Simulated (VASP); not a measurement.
# A VASP 6.6.1 single-point calculation on TaAgO3

INCAR

```
ENCUT = 520
LWAVE = .FALSE.
NELM = 120
LASPH = .TRUE.
LREAL = .FALSE.
LCHARG = .FALSE.
IBRION = -1
NSW = 0
PREC = Low
ISIF = 2
NBANDS = 28
GGA = PE
EDIFF = 1E-7
ISMEAR = -1
SIGMA = 0.02
```

KPOINTS

```
KPOINTS created by Atomic Simulation Environment
0
Gamma
6 6 6
0 0 0
```

POSCAR

```
Ta Ag O
 1.0000000000000000
     3.9576878905999999    0.0000000000000000    0.0000000000000000
     0.0000000000000000    3.9576878905999999    0.0000000000000000
     0.0000000000000000    0.0000000000000000    3.7950269183000001
 Ta  Ag  O
   1   1   3
Cartesian
  0.0000000000000000  0.0000000000000000  0.0000000000000000
  1.9788439452999997  1.9788439452999997  1.8975134591499998
  0.0000000000000000  0.0000000000000000  1.8975134591499998
  0.0000000000000000  1.9788439452999997  0.0000000000000000
  1.9788439452999997  0.0000000000000000  0.0000000000000000
```

The recommended PBE PAW datasets give the neutral cell 40 valence electrons.

Command

```
mpirun -np 1 vasp_std
```

Problem. Predict the outcome of this run.

Solution. It converged. Results: gap between bands v and c on the k mesh 1.74 eV; least direct gap on the k mesh 2.13 eV; pressure 17.8 GPa. Band v is the last that the valence electrons fill when counted band by band, and c is the next.

OSZICAR

```
N       E                     dE             d eps       ncg     rms          rms(c)
DAV:   1     0.332722360042E+03    0.33272E+03   -0.22057E+04  2240   0.145E+03
DAV:   2    -0.266100234067E+02   -0.35933E+03   -0.34674E+03  2584   0.392E+02
DAV:   3    -0.470008917941E+02   -0.20391E+02   -0.20232E+02  2656   0.953E+01
DAV:   4    -0.471910101543E+02   -0.19012E+00   -0.18999E+00  2520   0.986E+00
DAV:   5    -0.471926448335E+02   -0.16347E-02   -0.16345E-02  2616   0.878E-01    0.385E+01
DAV:   6    -0.392199432875E+02    0.79727E+01   -0.31238E+01  2348   0.428E+01    0.147E+01
DAV:   7    -0.390472422420E+02    0.17270E+00   -0.16038E+00  2368   0.109E+01    0.105E+01
DAV:   8    -0.389945384247E+02    0.52704E-01   -0.33958E-01  2480   0.490E+00    0.241E+00
DAV:   9    -0.389817813112E+02    0.12757E-01   -0.27417E-02  2480   0.132E+00    0.402E-01
DAV:  10    -0.389808421284E+02    0.93918E-03   -0.65420E-03  2456   0.592E-01    0.138E-01
DAV:  11    -0.389809530624E+02   -0.11093E-03   -0.29707E-04  2624   0.140E-01    0.574E-02
DAV:  12    -0.389809538674E+02   -0.80499E-06   -0.46029E-05  2476   0.572E-02    0.187E-02
DAV:  13    -0.389809543458E+02   -0.47841E-06   -0.16519E-05  2472   0.289E-02    0.847E-03
DAV:  14    -0.389809550069E+02   -0.66109E-06   -0.13084E-06  2516   0.863E-03    0.465E-03
DAV:  15    -0.389809549118E+02    0.95130E-07   -0.10645E-07  1512   0.238E-03
   1 F= -.38980955E+02 E0= -.38980955E+02  d E =-.883071E-13
```

On sound settings PBE gives a gap of 1.74 eV on its mesh and a pressure of 17.8 GPa for the intended cell.

Timing: the VASP run behind this (5 atoms in its input) took 20 s on one MPI rank of Intel Xeon Platinum 8488C. The host was shared with other jobs.
